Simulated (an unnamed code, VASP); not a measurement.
# Cross-check of W (Tungsten) between VASP and the unnamed code, part 2 of 2

One calculation is typed for both programs; each brings its own data sets and cutoff. How far apart do they land?  The cell is a member of a volume series, scaled by 0.98 from a relaxed one, so a pressure remains.

VASP 6.6.1 and the unnamed code.

So far. Step 2 (VASP: single point, LDA): The run ends at a pressure of 7.47 GPa. Step 3 (unnamed code: single point, LDA): The run ends at a pressure of 9.66 GPa.

## (6) VASP: band structure, LDA, spin-orbit coupling

Level of this step: LDA, spin-orbit coupling; plane waves and PAW (W) (VASP).

Levels along a path test the potential and the projectors away from the mesh points. The cell compared in this pair holds 15.34 Å³, against 15.03 Å³ for the pair before.

Input file INCAR:

```
SYSTEM = W
PREC = Accurate
ENCUT = 400
EDIFF = 1E-06
NELM = 100
ISMEAR = 1
SIGMA = 0.2
LREAL = .FALSE.
ALGO = Normal
GGA = CA
LNONCOLLINEAR = .TRUE.
MAGMOM = 0 0 0
NBANDS = 18
GGA_COMPAT = .FALSE.
LASPH = .TRUE.
LSORBIT = .TRUE.
LMAXMIX = 4
LORBIT = 11
LWAVE = .FALSE.
LCHARG = .FALSE.
KPAR = 2
```

Input file POSCAR:

```
W
1.0
   -1.5651371244      1.5651371244      1.5651371244
    1.5651371244     -1.5651371244      1.5651371244
    1.5651371244      1.5651371244     -1.5651371244
W
1
Direct
    0.0000000000      0.0000000000      0.0000000000
```

Input file KPOINTS:

```
Automatic mesh
0
Gamma
8 8 8
0 0 0
```

Input file KPOINTS_OPT:

```
Line mode
16
Line-mode
Reciprocal
  0.00000000   0.00000000   0.00000000 GAMMA
  0.50000000  -0.50000000   0.50000000 H

  0.50000000  -0.50000000   0.50000000 H
  0.00000000   0.00000000   0.50000000 N

  0.00000000   0.00000000   0.50000000 N
  0.00000000   0.00000000   0.00000000 GAMMA

  0.00000000   0.00000000   0.00000000 GAMMA
  0.25000000   0.25000000   0.25000000 P

  0.25000000   0.25000000   0.25000000 P
  0.50000000  -0.50000000   0.50000000 H

  0.25000000   0.25000000   0.25000000 P
  0.00000000   0.00000000   0.50000000 N
```

The projector-augmented-wave data sets are W (LDA family, release 64).

Run with:

```bash
mpirun -np 2 vasp_ncl
```

Numbers of over 12 decimals in the logs are rounded to 6 here.

Log:

```text
[... set-up lines as in an earlier step ...]
 entering main loop
       N       E                     dE             d eps       ncg     rms          rms(c)
DAV:   1     0.856177101741E+01    0.85618E+01   -0.21397E+03  1044   0.464E+02
DAV:   2    -0.144470671664E+02   -0.23009E+02   -0.21084E+02  1252   0.138E+02
DAV:   3    -0.151147705031E+02   -0.66770E+00   -0.65610E+00  1250   0.194E+01
DAV:   4    -0.151170421515E+02   -0.22716E-02   -0.22695E-02  1160   0.117E+00
[...]
DAV:  11    -0.144362034957E+02   -0.13205E-05   -0.10085E-06  1096   0.821E-03    0.112E-02
DAV:  12    -0.144362045678E+02   -0.10721E-05   -0.24713E-07   730   0.621E-03    0.367E-03
DAV:  13    -0.144362045483E+02    0.19487E-07   -0.22112E-08   550   0.144E-03
   1 F= -.14436205E+02 E0= -.14436763E+02  d E =0.167500E-02  mag=     0.0000     0.0000     0.0000
 Start KPOINTS_OPT (optional k-point list driver)
k-point batch [1-29\96]
       N       E                     dE             ncg
DAV:   1     0.156386241388E+04   -0.43144E+04     1044
DAV:   2     0.893537878378E+03   -0.67032E+03     1250
DAV:   3     0.873752511681E+03   -0.19785E+02     1194
DAV:   4     0.873672370606E+03   -0.80141E-01     1182
DAV:   5     0.873671947195E+03   -0.42341E-03     1206
DAV:   6     0.873671942762E+03   -0.44335E-05     1162
DAV:   7     0.873671942712E+03   -0.49917E-07      876
[...]
k-point batch [88-96\96]
       N       E                     dE             ncg
DAV:   1     0.590893032597E+04   -0.15616E+04      324
DAV:   2     0.571350734529E+04   -0.19542E+03      378
DAV:   3     0.570802311931E+04   -0.54842E+01      350
DAV:   4     0.570800513440E+04   -0.17985E-01      332
DAV:   5     0.570800505867E+04   -0.75730E-04      332
DAV:   6     0.570800505820E+04   -0.46890E-06      332
```

OUTCAR, selected parts (step 6):

```text
  Total        0.0381355      0.0381355      0.0381355      0.0000000      0.0000000     -0.0000000
  in kB        3.9840287      3.9840287      3.9840287      0.0000000      0.0000000     -0.0000000
  external PRESSURE =       3.9840287 kB  Pullay stress =       0.0000000 kB

 POSITION                                       TOTAL-FORCE (eV/Angst)
 -----------------------------------------------------------------------------------
      0.00000      0.00000      0.00000        -0.000000     -0.000000     -0.000000
 -----------------------------------------------------------------------------------
    total drift:                                0.000000      0.000000      0.000000

  FREE ENERGIE OF THE ION-ELECTRON SYSTEM (eV)
  ---------------------------------------------------
  free  energy   TOTEN  =       -14.4362045483 eV

  energy  without entropy=      -14.4378795492  energy(sigma->0) =      -14.43676288

 magnetization (x)
# of ion       s       p       d       tot
------------------------------------------
    1       -0.000   0.000  -0.000  -0.000

 magnetization (y)
# of ion       s       p       d       tot
------------------------------------------
    1       -0.000   0.000   0.000   0.000

 magnetization (z)
# of ion       s       p       d       tot
------------------------------------------
    1        0.000   0.000   0.000   0.000

[... 3 further parts left out ...]
[key lines of the parts left out:]
E-fermi :   8.0691
```

The run ends at a pressure of 0.40 GPa.

## (7) the unnamed code: band structure, LDA, spin-orbit coupling

The same cell, functional (in two slightly different forms), mesh and smearing now go to the unnamed code, which takes its cutoff from its data sets.

The cell comes out of the VASP series on this material, whose earlier steps may have relaxed, scaled or displaced it; both programs get it as it stands.

Input file input.yaml:

```yaml
crystal:
  lattice:
    - [-1.5651371244, 1.5651371244, 1.5651371244]
    - [1.5651371244, -1.5651371244, 1.5651371244]
    - [1.5651371244, 1.5651371244, -1.5651371244]
  atoms:
    - { symbol: W, position: [0.0, 0.0, 0.0] }
hamiltonian:
  xc: lda
  pseudopotentials: { kind: paw_fr }
magnetization:
  noncollinear: true
  spin_orbit: true
kpoints:
  mp_grid: { grid: [8, 8, 8] }
  band_path:
    path:
      - [0.0, 0.0, 0.0]
      - [0.1, -0.1, 0.1]
      - [0.2, -0.2, 0.2]
      - [0.3, -0.3, 0.3]
      - [0.43333, -0.43333, 0.43333]
      - [0.5, -0.5, 0.5]
      - [0.4, -0.4, 0.5]
      - [0.3, -0.3, 0.5]
      - [0.16667, -0.16667, 0.5]
      - [0.06667, -0.06667, 0.5]
      - [0.0, 0.0, 0.5]
      - [0.0, 0.0, 0.36667]
      - [0.0, 0.0, 0.26667]
      - [0.0, 0.0, 0.16667]
      - [0.0, 0.0, 0.06667]
      - [0.01667, 0.01667, 0.01667]
      - [0.06667, 0.06667, 0.06667]
      - [0.11667, 0.11667, 0.11667]
      - [0.16667, 0.16667, 0.16667]
      - [0.23333, 0.23333, 0.23333]
      - [0.26667, 0.2, 0.26667]
      - [0.31667, 0.05, 0.31667]
      - [0.38333, -0.15, 0.38333]
      - [0.43333, -0.3, 0.43333]
      - [0.48333, -0.45, 0.48333]
      - [0.23333, 0.23333, 0.26667]
      - [0.16667, 0.16667, 0.33333]
      - [0.11667, 0.11667, 0.38333]
      - [0.06667, 0.06667, 0.43333]
      - [0.0, 0.0, 0.5]
    npoints: 1
scf:
  occupations: { method: methfessel_paxton, width: 0.2 }
  n_extra_bands: 12
output:
  forces: true
  stress: true
  eigenvalues: true
```

Run with:

```bash
dft run input.yaml --threads 2 --pin off --max-ram 4608MiB --backend cpu --events-out ev --progress --plain --runs-dir out
```

Log:

```text
[...]
non-collinear run that drives no moment, with spin-orbit: no starting moment large enough to seed its density (crystal.atoms[].spin), no starting occupations that ask for one, no magnetisation constraint and no magnetic field, so the semilocal B_xc is pinned to zero
Crystal: 1 atoms, lattice volume = 15.336 Å³
Basis set: ecut = 420 eV, 321 PW (Γ)
[...]
k-point 1: bands = [... 10 lower, 21.3032, 21.3032, 21.6124, 21.6124, 22.6392, 22.6392, 24.8853, 24.8853, ... 8 higher]
  k-point 2: bands = [... 10 lower, 20.4274, 20.4274, 21.1675, 21.1675, 24.6535, 24.6535, 24.8255, 24.8255, ... 8 higher]
  k-point 28: bands = [... 10 lower, 17.0140, 17.0140, 28.2984, 28.2984, 28.2984, 28.2984, 29.0362, 29.0362, ... 8 higher]
[key lines of the parts left out:]
SCF converged after 6 iterations
Magnetization: |M| = 0.0000 μB,  M = (+0.0000, +0.0000, +0.0000) μB
Free energy (F): -10153.539392 eV
Fermi energy:    23.023009 eV
P = ⅓ Tr σ = 2.5837 GPa (25.837 kbar)
```

Wall time 3.3 s (2 threads of Arm Neoverse N1, shared host); peak memory 0.31 GiB.

## (8) Differences

What differs besides the data sets and the points named for the pairs above, as far as they apply: spin-orbit coupling enters by fully relativistic files in the unnamed code and inside the spheres in VASP; the data sets hold 14 valence electrons in the unnamed code (fully relativistic PAW (standard-fr) files) and 6 in VASP. Total energies have different zeros and are not compared.

Compared:

```csv
quantity,unnamed code,VASP,difference
pressure (GPa),2.58,0.40,+2.19
```

Levels from 3 eV below to 2 eV above the Fermi level differ by 28 meV r.m.s. and 72 meV at most; each VASP level is matched to the nearest of the unnamed code, which flatters the figure a little.

## (9) What moves the difference

The difference is large enough to ask for its cause, so further runs change the set-up of one program at a time, as the table lists.

```
                                                           run  difference in pressure (GPa)
                                                      as above                           2.2
cores kept as stored, as VASP does, whose cores stay as stored                           2.2
                      unnamed's larger PAW set (cutoff 880 eV)                           2.2
```

Wall times of the further runs, in the table's order: the unnamed code 3.3 s and the unnamed code 15 s, on 2 threads of Arm Neoverse N1, shared host.

## (10) What came out

| Property | Result |
| --- | --- |
| difference in pressure (single point, LDA, volume scaled by 0.98) | 2.2 GPa |
| difference in pressure (band structure, LDA, spin-orbit coupling) | 2.2 GPa |

In words: The difference in pressure is 2.2 GPa (single point, LDA), beyond the 1 GPa picked in this series as the mark of a large difference. For single point, LDA: norm-conserving potentials (cutoff 952 eV) cuts the difference in pressure from 2.2 to 1.2 GPa; whether that points to the cause isn't shown, since only the unnamed code's side was varied. For band structure, LDA, spin-orbit coupling: no further run halves the difference in pressure; only the unnamed code's side was varied. 1 further run on this material is not shown. How closely two codes agree says nothing of how well the functional describes the real material.

[Lines on the potential files, build, host, timing and source positions are cut from VASP's logs without a mark.]

[Logs are printed without paths, hosts, clocks, repeated set-up lines and the standing remarks that a program may print on its own settings, such as how far it seeks lower states.]

[Hosts, paths, dates, database ids (printed as entryN), source tags and the programs' standing remarks are cut or masked in the printed files.]
